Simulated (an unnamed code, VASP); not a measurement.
# Cross-check of CdS (Hawleyite) between VASP and the unnamed code

Wanted: the spread between two codes on one cell, functional and k mesh. The cell is taken from a series of runs on this material, whose earlier steps may have relaxed, scaled, displaced or heated it; both programs get it as it stands.

Calculated with the unnamed code; plane waves, with VASP 6.6.1 beside it; PBE.

## 1. The starting structure

The structure is cubic, space group F-43m (No. 216). The conventional cell has a = 5.928 Å, b = 5.928 Å, c = 5.928 Å, α = 90.00°, β = 90.00°, γ = 90.00°. Nearest to Cd lie 4 S at 2.57 Å. S has 4 Cd at 2.57 Å nearest. Farther neighbours and most contacts between anions are not listed.

## 2. VASP: relaxation of cell and atoms, PBE

The relaxed volume is the usual yardstick between codes: in a stiff, nearly cubic crystal its relative difference is about their pressure difference at one cell divided by the bulk modulus.

Lines of VASP's logs that name or quote its potential files are left out.

The input, INCAR:

```
ALGO = Normal ; EDIFF = 1E-6
EDIFFG = -0.001 ; ENCUT = 600
GGA = PE ; IBRION = 2
ISIF = 3 ; ISMEAR = 0
LASPH = T ; LCHARG = F
LREAL = F ; LWAVE = F
NELM = 80 ; NSW = 80
PREC = Accurate ; SIGMA = 0.01
```

The input, POSCAR:

```
CdS
1.0
    0.0000000000      2.9639492601      2.9639492601
    2.9639492601      0.0000000000      2.9639492601
    2.9639492601      2.9639492601      0.0000000000
Cd S
1 1
Direct
    0.0000000000      0.0000000000      0.0000000000
    0.2500000000      0.2500000000      0.2500000000
```

The input, KPOINTS:

```
k-points
0
Gamma
  8 8 8
```

PAW data sets: Cd and S (PBE family, release 64).

Started as:

```console
$ mpirun -np 1 vasp_std > vasp.out
```

Numbers of over 12 decimals in the logs are rounded to 6 here.

Output:

```text
[banner, memory and clock lines left out]
POSCAR found type information on POSCAR CdS
 POSCAR found :  2 types and       2 ions
 LDA part: xc-table for (Slater+PW92), standard interpolation
 POSCAR, INCAR and KPOINTS ok, starting setup
 FFT: planning ... GRIDC
 FFT: planning ... GRID_SOFT
 FFT: planning ... GRID
 WAVECAR not read
 entering main loop
N       E                     dE             d eps       ncg     rms          rms(c)
DAV:   1     0.121189407332E+03    0.12119E+03   -0.99418E+03   762   0.141E+03
DAV:   2    -0.103803198919E+01   -0.12223E+03   -0.11625E+03   844   0.310E+02
DAV:   3    -0.665665874236E+01   -0.56186E+01   -0.56008E+01   904   0.685E+01
DAV:   4    -0.669993931735E+01   -0.43281E-01   -0.43273E-01   854   0.606E+00
DAV:   5    -0.670055318003E+01   -0.61386E-03   -0.61386E-03   894   0.700E-01    0.730E+00
DAV:   6    -0.616401364742E+01    0.53654E+00   -0.10731E+00  1062   0.138E+01    0.591E+00
DAV:   7    -0.614684213172E+01    0.17172E-01   -0.19993E-01   784   0.359E+00    0.303E+00
DAV:   8    -0.614704412716E+01   -0.20200E-03   -0.18934E-02   809   0.207E+00    0.269E-01
DAV:   9    -0.614685924174E+01    0.18489E-03   -0.26124E-03   869   0.830E-01    0.702E-02
DAV:  10    -0.614702806991E+01   -0.16883E-03   -0.30130E-04   779   0.176E-01    0.831E-02
DAV:  11    -0.614711855925E+01   -0.90489E-04   -0.15151E-04   792   0.134E-01    0.180E-02
DAV:  12    -0.614710365936E+01    0.14900E-04   -0.51741E-05  1003   0.107E-01    0.851E-03
DAV:  13    -0.614710483390E+01   -0.11745E-05   -0.46670E-06   769   0.157E-02    0.467E-03
DAV:  14    -0.614710476198E+01    0.71914E-07   -0.21999E-07   567   0.350E-03
   1 F= -.61471048E+01 E0= -.61471048E+01  d E =-.614710E+01
[... from here on, the cycles between the ionic steps are left out ...]
   2 F= -.61472442E+01 E0= -.61472442E+01  d E =-.139449E-03
   3 F= -.61472560E+01 E0= -.61472560E+01  d E =-.151202E-03
   4 F= -.61472549E+01 E0= -.61472549E+01  d E =-.150119E-03
   5 F= -.61472564E+01 E0= -.61472564E+01  d E =-.151627E-03
   6 F= -.61472571E+01 E0= -.61472571E+01  d E =-.152302E-03
   7 F= -.61472567E+01 E0= -.61472567E+01  d E =0.379716E-06
   8 F= -.61472568E+01 E0= -.61472568E+01  d E =0.268373E-06
   9 F= -.61472567E+01 E0= -.61472567E+01  d E =0.867747E-07
  10 F= -.61472567E+01 E0= -.61472567E+01  d E =0.140156E-06
  11 F= -.61472566E+01 E0= -.61472566E+01  d E =0.146919E-06
  12 F= -.61472567E+01 E0= -.61472567E+01  d E =0.141352E-06
  13 F= -.61472567E+01 E0= -.61472567E+01  d E =0.130899E-06
  14 F= -.61472567E+01 E0= -.61472567E+01  d E =0.110396E-06
  15 F= -.61472567E+01 E0= -.61472567E+01  d E =0.701689E-07
  16 F= -.61472568E+01 E0= -.61472568E+01  d E =-.777027E-08
  17 F= -.61472569E+01 E0= -.61472569E+01  d E =-.153045E-06
       N       E                     dE             d eps       ncg     rms          rms(c)
DAV:   1    -0.614725832904E+01   -0.11427E-05   -0.25848E-05   829   0.700E-02    0.826E-03
DAV:   2    -0.614725719304E+01    0.11360E-05   -0.30600E-06   609   0.281E-02    0.392E-03
DAV:   3    -0.614725694405E+01    0.24898E-06   -0.40649E-07   377   0.725E-03
  18 F= -.61472569E+01 E0= -.61472569E+01  d E =-.148725E-06
[... lines that VASP prints between these steps are left out, but for these:]
 ZBRENT: interpolating
 ZBRENT: interpolating
 ZBRENT: bisectioning
 ZBRENT: accuracy reached
 ZBRENT: can't locate minimum, use default step
 ZBRENT: increasing intervall
 ZBRENT: increasing intervall
 ZBRENT: increasing intervall
 ZBRENT: increasing intervall
 ZBRENT: increasing intervall
 ZBRENT: increasing intervall
 ZBRENT: increasing intervall
 ZBRENT: increasing intervall
 reached required accuracy - stopping structural energy minimisation
```

Parts of OUTCAR (step 2):

```text
 ion  position               nearest neighbor table
   1  0.000  0.000  0.000-   2 2.57   2 2.57   2 2.57   2 2.57
   2  0.250  0.250  0.250-   1 2.57   1 2.57   1 2.57   1 2.57

----------------------------------------------------------------------------------------

  volume of cell :      52.0766

  direct lattice vectors                    reciprocal lattice vectors
     0.000000000  2.963949260  2.963949260    -0.168693846  0.168693846  0.168693846
     2.963949260  0.000000000  2.963949260     0.168693846 -0.168693846  0.168693846
     2.963949260  2.963949260  0.000000000     0.168693846  0.168693846 -0.168693846

 Following reciprocal coordinates:
            Coordinates               Weight
  0.000000  0.000000  0.000000      1.000000
  0.125000  0.000000  0.000000      8.000000
  0.250000  0.000000  0.000000      8.000000
  0.375000  0.000000  0.000000      8.000000
  0.500000  0.000000  0.000000      4.000000
  0.125000  0.125000  0.000000      6.000000
  0.250000  0.125000  0.000000     24.000000
  0.375000  0.125000  0.000000     24.000000
  0.500000  0.125000  0.000000     24.000000
 -0.375000  0.125000  0.000000     24.000000
 -0.250000  0.125000  0.000000     24.000000
 -0.125000  0.125000  0.000000     12.000000
  0.250000  0.250000  0.000000      6.000000
  0.375000  0.250000  0.000000     24.000000
  0.500000  0.250000  0.000000     24.000000
 -0.375000  0.250000  0.000000     24.000000
 -0.250000  0.250000  0.000000     12.000000
  0.375000  0.375000  0.000000      6.000000
  0.500000  0.375000  0.000000     24.000000
 -0.375000  0.375000  0.000000     12.000000
  0.500000  0.500000  0.000000      3.000000
  0.375000  0.250000  0.125000     24.000000
  0.500000  0.250000  0.125000     48.000000
 -0.375000  0.250000  0.125000     24.000000
 [... further k-points ...]
   k-points           NKPTS =     29   k-points in BZ     NKDIM =     29   number of bands    NBANDS=     13
   number of dos      NEDOS =    301   number of ions     NIONS =      2
   total plane-waves  NPLWV =  46656
[...]
2      -6.5593      2.00000
      3      -6.5538      2.00000
      4      -6.2524      2.00000
      5      -6.2520      2.00000
      6      -5.9850      2.00000
      7      -2.8859      2.00000
      8      -0.3418      2.00000
      9       0.1903      2.00000
     10       4.3664      0.00000
     11       7.3070      0.00000
     12       8.0982      0.00000
     13       8.1523      0.00000

 k-point    11 :      -0.2500    0.1250    0.0000
  band No.  band energies     occupation
      1     -10.9131      2.00000
      2      -6.5888      2.00000
      3      -6.5758      2.00000
      4      -6.3404      2.00000
      5      -6.2755      2.00000
      6      -6.2139      2.00000
      7      -1.9465      2.00000
      8      -0.1742      2.00000
      9       0.4688      2.00000
     10       4.1790      0.00000
     11       7.0954      0.00000
     12       7.7424      0.00000
     13       8.0670      0.00000

 k-point    12 :      -0.1250    0.1250    0.0000
  band No.  band energies     occupation
      1     -11.0463      2.00000
      2      -6.6343      2.00000
      3      -6.6148      2.00000
      4      -6.5415      2.00000
      5      -6.2774      2.00000
      6      -6.2517      2.00000
      7      -0.8506      2.00000
      8       0.2675      2.00000
      9       0.7156      2.00000
     10       3.4820      0.00000
     11       6.8856      0.00000
     12       7.7850      0.00000
     13       7.8934      0.00000

 k-point    13 :       0.2500    0.2500    0.0000
  band No.  band energies     occupation
      1     -10.9325      2.00000
      2      -6.5381      2.00000
      3      -6.5381      2.00000
      4      -6.5085      2.00000
      5      -6.2753      2.00000
      6      -6.2281      2.00000
      7      -1.3622      2.00000
      8      -0.0457      2.00000
      9      -0.0457      2.00000
     10       4.3500      0.00000
     11       5.7193      0.00000
     12       8.9275      0.00000
     13       8.9275      0.00000

 [... further k-points ...]

------------------------ aborting loop because EDIFF is reached ----------------------------------------

  FORCE on cell =-STRESS in cart. coord.  units (eV):
  Direction    XX          YY          ZZ          XY          YZ          ZX
  --------------------------------------------------------------------------------------
  augment    14.92698    14.92698    14.92698    -0.00000    -0.00000    -0.00000
  -------------------------------------------------------------------------------------
  Total       -0.0008099     -0.0008099     -0.0008099     -0.0000000     -0.0000000      0.0000000
  in kB       -0.0248113     -0.0248113     -0.0248113     -0.0000000     -0.0000000      0.0000000
  external PRESSURE =      -0.0248113 kB  Pullay stress =       0.0000000 kB

 VOLUME and BASIS-vectors are now :
 -----------------------------------------------------------------------------
  energy-cutoff  :      600.00
  volume of cell :       52.30
      direct lattice vectors                 reciprocal lattice vectors
    -0.000000000  2.968160580  2.968160580    -0.168454498  0.168454498  0.168454498
     2.968160580  0.000000000  2.968160580     0.168454498 -0.168454498  0.168454498
     2.968160580  2.968160580 -0.000000000     0.168454498  0.168454498 -0.168454498

 POSITION                                       TOTAL-FORCE (eV/Angst)
 -----------------------------------------------------------------------------------
      2.96816      2.96816     -0.00000        -0.000000     -0.000000     -0.000000
      1.48408      1.48408      1.48408         0.000000      0.000000      0.000000
 -----------------------------------------------------------------------------------
    total drift:                               -0.000000     -0.000000     -0.000000

  FREE ENERGIE OF THE ION-ELECTRON SYSTEM (eV)
  ---------------------------------------------------
  free  energy   TOTEN  =        -6.1472569441 eV

  energy  without entropy=       -6.1472569441  energy(sigma->0) =       -6.14725694

 reached required accuracy - stopping structural energy minimisation

[... 11 further parts left out ...]
```

CONTCAR:

```
CdS
   1.00000000000000
    -0.0000000000000000    2.9681605798669781    2.9681605798669781
     2.9681605798669781    0.0000000000000000    2.9681605798669781
     2.9681605798669781    2.9681605798669781   -0.0000000000000000
  Cd              S
     1     1
Direct
     0.0000000000000000    0.0000000000000000    1.0000000000000000
     0.2500000000000000    0.2500000000000000    0.2500000000000000
```

## 3. The unnamed code: relaxation of cell and atoms, PBE

Unnamed-code runs on norm-conserving files, of PseudoDojo where its log says so.

The same cell, functional and mesh now go to the unnamed code, which takes its cutoff from its data sets.

The input, input.yaml:

```yaml
crystal:
  lattice:
    - [0.0, 2.9639492601, 2.9639492601]
    - [2.9639492601, 0.0, 2.9639492601]
    - [2.9639492601, 2.9639492601, 0.0]
  atoms:
    - { symbol: Cd, position: [0.0, 0.0, 0.0] }
    - { symbol: S, position: [0.25, 0.25, 0.25] }
kpoints:
  mp_grid: { grid: [8, 8, 8] }
hamiltonian:
  xc: pbe
  pseudopotentials: { kind: nc, accuracy: standard }
scf:
  occupations: { method: fixed }
output:
  forces: true
  stress: true
  eigenvalues: true
relax:
  adjacent_minimum: "off"
  f_tol: 0.001
  max_steps: 60
  cell: { stress_tol: 0.01 }
```

Started as:

```console
$ dft run input.yaml --threads 4 --pin off --max-ram 7168MiB --backend cpu --events-out ev --progress --plain --runs-dir out
```

Output:

```text
Engine: dft, aarch64-unknown-linux-gnu
Pseudopotentials: kind: nc
Pseudopotential: Cd, nc, valence charge 20, recommended cutoff 1387.780699 eV (normal), Cd.nc.paw (PseudoDojo's, or run here from an input of PseudoDojo's; its table is named by hamiltonian.pseudopotentials.accuracy)
Pseudopotential: S, nc, valence charge 6, recommended cutoff 770 eV (normal), S.nc.paw (PseudoDojo's, or run here from an input of PseudoDojo's; its table is named by hamiltonian.pseudopotentials.accuracy)
Functional definition: PBE
  parameter kappa = 0.804
  parameter beta = 0.066725
  exchange = pbe_x(kappa = kappa, mu = beta*pi^2/3)
  correlation = pbe_c(beta = beta)
Crystal: 2 atoms, lattice volume = 52.077 Å³
Basis set: ecut = 1387.780699 eV, 6183 PW (Γ), exchange–correlation on 108×108×108 points (8 copies of the dense FFT grid, shifted against one another)
Bands: 17, of which v1, the nominal top of the filled ones, is band 13 counted from 1 (12 counted from 0)
Symmetry: 24 space group operations
Space group: F-43m (ITA 216), of the structure as read, at distance tolerance 3.7e-5 Å
k-points: 29 of 512 (time reversal used)
Non-local potential: Cd, projectors of the file, l = 0: 2, l = 1: 2, l = 2: 2
Non-local potential: S, projectors of the file, l = 0: 2, l = 1: 2, l = 2: 2
Initial density: superposition of atomic densities (chi_scale 0.1, normalization cell, long waves kept (reshape's long-wave potential 0.00 eV rms))
Initial wavefunctions: pseudopotential atomic-orbital guess
Functional: x = pbe(κ = 0.804, μ = 0.219515), c = pbe(β = 0.066725)
SCF iter   1: F=—  HF=-5071.901008 eV  |F-HF|=—  |Δ(HF+E_count)|=         —  Δρ=3.31e-2  dr2=4.12e-1  ethr=3.10e-3  ⟨swp⟩=5.6  Hψ=2392  notcnv=0  defer=29
preconditioner: auto → none  [insulator: Δε(μ)=1.241 eV  Ē_g=12.420 eV  n_scr=14 (ndim 8)  ℏωp=21.8 eV  f_vac=0.090  ε∞_Penn≈4.1]
SCF iter   2: F=—  HF=-5071.807262 eV  |F-HF|=—  |Δ(HF+E_count)|=   9.37e-2  Δρ=1.18e-2  dr2=3.32e-2  ethr=1.58e-3  ⟨swp⟩=2.1  Hψ=1023  notcnv=0  defer=55
SCF iter   3: F=—  HF=-5071.807260 eV  |F-HF|=—  |Δ(HF+E_count)|=   1.78e-6  Δρ=5.12e-3  dr2=6.79e-3  ethr=1.28e-4  ⟨swp⟩=2.0  Hψ=923  notcnv=0  defer=55
SCF iter   4: F=—  HF=-5071.808288 eV  |F-HF|=—  |Δ(HF+E_count)|=   1.03e-3  Δρ=1.26e-3  dr2=8.09e-4  ethr=2.61e-5  ⟨swp⟩=2.7  Hψ=872  notcnv=0  defer=55
SCF iter   5: F=—  HF=-5071.808049 eV  |F-HF|=—  |Δ(HF+E_count)|=   2.39e-4  Δρ=2.34e-4  dr2=9.77e-6  ethr=3.11e-6  ⟨swp⟩=2.1  Hψ=852  notcnv=0  defer=58
SCF iter   6: F=—  HF=-5071.807964 eV  |F-HF|=—  |Δ(HF+E_count)|=   8.51e-5  Δρ=2.94e-5  dr2=2.33e-7  ethr=3.76e-8  ⟨swp⟩=2.0  Hψ=814  notcnv=0  defer=31
SCF iter   7: F=-5071.807964 eV  HF=-5071.807964 eV  |F-HF|=4.34e-9  |Δ(HF+E_count)|=   2.29e-7  Δρ=8.17e-6  dr2=9.88e-9  ethr=3.85e-10  ⟨swp⟩=10.0  Hψ=3714  notcnv=0
SCF 1 converged in 7 iterations: F = -5071.807964 eV  dr2 = 9.88e-9
relax step   1: F+E_penalty+E_count = -5071.80796379 eV  Δ(F+E_penalty+E_count) = +0.000e0 eV  max|allowed force component| = 4.811e-16 eV/Å  Δτ_max = 0.0000 Å  P = +0.004 GPa  Ω = 52.077 Å³  (7 SCF iters, dr2 threshold 1.00e-7 eV, accepted)
Initial density: handed on by an earlier stage of this run
Initial wavefunctions: pseudopotential atomic-orbital guess (no wavefunctions were taken with the density)
iter 1 solved again at ethr=1.82e-7 eV; its pass at ethr=3.10e-3 eV (dr2=4.74e-5 eV) is discarded
SCF iter   1: F=—  HF=-5071.808054 eV  |F-HF|=—  |Δ(HF+E_count)|=         —  Δρ=8.88e-6  dr2=8.99e-9  ethr=1.82e-7  ⟨swp⟩=4.1  Hψ=4250  notcnv=0  defer=55
eigensolver tolerance schedule: the retry pair's looser diagonalisation over-reported the residual by 5271.23 of it (diagonalisation noise at 0.45 of the residual, at the tolerance the schedule requests for it); recorded, not acted on — ethr = c·dr2/N_el stays at c = 1.0e-1
preconditioner: auto → none  [insulator: Δε(μ)=1.040 eV  Ē_g=12.169 eV  n_scr=14 (ndim 8)  ℏωp=21.8 eV  f_vac=0.145  ε∞_Penn≈4.2]
SCF iter   2: F=—  HF=-5071.807964 eV  |F-HF|=—  |Δ(HF+E_count)|=   9.03e-5  Δρ=3.17e-6  dr2=2.22e-9  ethr=3.46e-11  ⟨swp⟩=3.7  Hψ=1331  notcnv=0  defer=52
SCF iter   3: F=—  HF=-5071.807964 eV  |F-HF|=—  |Δ(HF+E_count)|=   3.42e-9  Δρ=1.53e-6  dr2=1.44e-9  ethr=8.54e-12  ⟨swp⟩=2.1  Hψ=850  notcnv=0  defer=52
SCF iter   4: F=—  HF=-5071.807964 eV  |F-HF|=—  |Δ(HF+E_count)|=  3.40e-10  Δρ=4.53e-7  dr2=4.36e-11  ethr=5.54e-12  ⟨swp⟩=2.2  Hψ=729  notcnv=0  defer=52
SCF iter   5: F=—  HF=-5071.807964 eV  |F-HF|=—  |Δ(HF+E_count)|=  1.41e-10  Δρ=8.89e-8  dr2=1.79e-12  ethr=1.68e-13 (applied; sched 1.00e-12)  ⟨swp⟩=2.0  Hψ=866  notcnv=0  defer=52
SCF iter   6: F=-5071.807964 eV  HF=-5071.807964 eV  |F-HF|=0.00e0  |Δ(HF+E_count)|=  2.73e-12  Δρ=2.66e-8  dr2=3.04e-13  ethr=1.00e-12  ⟨swp⟩=11.8  Hψ=3641  notcnv=0
SCF 2 converged in 6 iterations: F = -5071.807964 eV  dr2 = 3.04e-13
relax step   2: F+E_penalty+E_count = -5071.80796379 eV  Δ(F+E_penalty+E_count) = -3.318e-9 eV  max|allowed force component| = 4.071e-16 eV/Å  Δτ_max = 0.0000 Å  P = +0.003 GPa  Ω = 52.077 Å³  stress off target by 3.46e-3 GPa  SCF on the basis re-selected at this cell (its energy is not comparable with the rows above)  (6 SCF iters)
basis re-selected at this cell: Δ(F+E_penalty+E_count) = -3.318e-9 eV, ΔP = -0.000 GPa vs the last step (what re-selecting the basis moved, of the pressure what is left beyond the Pulay correction that the steps carried, after the strain that the cell walked since its last selection, with what the two solves' SCF thresholds leave and, on support functions, any second-order correction that the steps lacked; it is no m [...]
SCF converged after 6 iterations
Free energy (F): -5071.807964 eV
Harris-Foulkes:  -5071.807964 eV  (|F-HF|=0.00e0)
Internal energy: -5071.807964 eV  (E = F + TS)
E sigma→0 (E₀):  -5071.807964 eV
Fermi energy:    6.311728 eV
--- Per-component energies (eV) ---
  E_band       = -519.527228
  E_kinetic    = 1778.456943
  E_local      = -5402.198675  (includes V_loc(G=0)·N_el)
  E_nonlocal   = 156.044714
  E_hartree    = 1802.341926
  E_xc         = -744.775067
  E_vxc        = -656.514024  (∫ρ·V_xc dr)
  E_ewald      = -2661.677805
  E_smearing   = -0.000000  (= −TS)
  E_closure    = 0.000000  (closes the sum)
  Σ components = -5071.807964   (vs F -5071.807964, Δ=0.00e0)
--- Forces (eV/Å), atoms counted from 1 ---
  atom   1  Cd     0.00000000    -0.00000000     0.00000000
  atom   2  S     -0.00000000     0.00000000    -0.00000000
  max |Σ_I F_I| component: 3.70e-16 eV/Å
--- Stress (GPa, compression-positive) ---
        0.003455       0.000000      -0.000000
        0.000000       0.003455       0.000000
       -0.000000       0.000000       0.003455
  P = ⅓ Tr σ = 0.0035 GPa (0.035 kbar)
--- Band table (eV; the first three rows and the last of 29) ---
  k-point 0: bands = [... 9 lower, -0.8325, 6.3117, 6.3117, 6.3117, 7.3517, 12.8496, 12.8496, 12.8496]
  k-point 1: bands = [... 9 lower, -0.8333, 5.3198, 6.2013, 6.2013, 8.1849, 12.5772, 13.0353, 13.0353]
  k-point 2: bands = [... 9 lower, -0.8285, 3.9360, 5.9517, 5.9517, 8.9855, 12.5363, 13.3257, 13.3257]
  k-point 28: bands = [... 9 lower, -0.2778, 2.6429, 4.2580, 4.2945, 11.5269, 11.7514, 13.4446, 14.3552]
--- Relaxed structure (1 steps of the walk, 1 accepted, 1 SCFs on fresh bases) ---
  F+E_penalty+E_count = -5071.80796379 eV   max|allowed force component| = 4.071e-16 eV/Å   (the final SCF, on the basis selected at the relaxed cell)
  cell:  # Å, volume = 52.0766 Å³
    - [0.0, 2.9639492601, 2.9639492601]
    - [2.9639492601, 0.0, 2.9639492601]
    - [2.9639492601, 2.9639492601, 0.0]
  atoms:
    - { symbol: Cd, position: [0.0, 0.0, 0.0] }
    - { symbol: S, position: [0.25, 0.25, 0.25] }
```

Elapsed: 8.5 s, on 4 threads of Arm Neoverse V1, shared host; peak memory 0.55 GiB.

## 4. Side by side

Known differences besides the potentials themselves: fixed occupations in the unnamed code, narrow Gaussian smearing in VASP; the data sets hold 26 valence electrons in the unnamed code (on norm-conserving files, of PseudoDojo where its log says so) and 18 in VASP; the cutoff is 1387.78 eV in the unnamed code and 600 eV in VASP; the unnamed code adds a Pulay correction to the stress that steers its cell, VASP none. Total energies have different zeros and are not compared.

Both answers:

```csv
quantity,unnamed code,VASP,difference
volume (Å³),52.08,52.30,-0.43 %
"edge a after relaxation, in the typed setting (Å)",4.192,4.198,-0.14 %
```

## 5. What came out

```json
{"difference in volume (relaxation of cell and atoms, PBE)": "-0.43 %"}
```

The difference in volume is -0.43 % (relaxation of cell and atoms, PBE), within the 1.2 % picked in this series as the mark of a large difference, as far as the stopping tolerances let one tell. The data sets hold unlike numbers of valence electrons (26 in the unnamed code and 18 in VASP), so part of the differences may come from the potentials. Such differences can come from data sets, numerical settings and the points named under the comparisons, not from the functional's error against experiment.

[Lines on the potential files, build, host, timing and source positions are cut from VASP's logs without a mark.]

[Logs are printed without paths, hosts, clocks, repeated set-up lines and the standing remarks that a program may print on its own settings, such as how far it seeks lower states.]

[Hosts, paths, dates, database ids (printed as entryN), source tags and the programs' standing remarks are cut or masked in the printed files.]

[VASP runs that did not converge can be left out without a line of their own.]
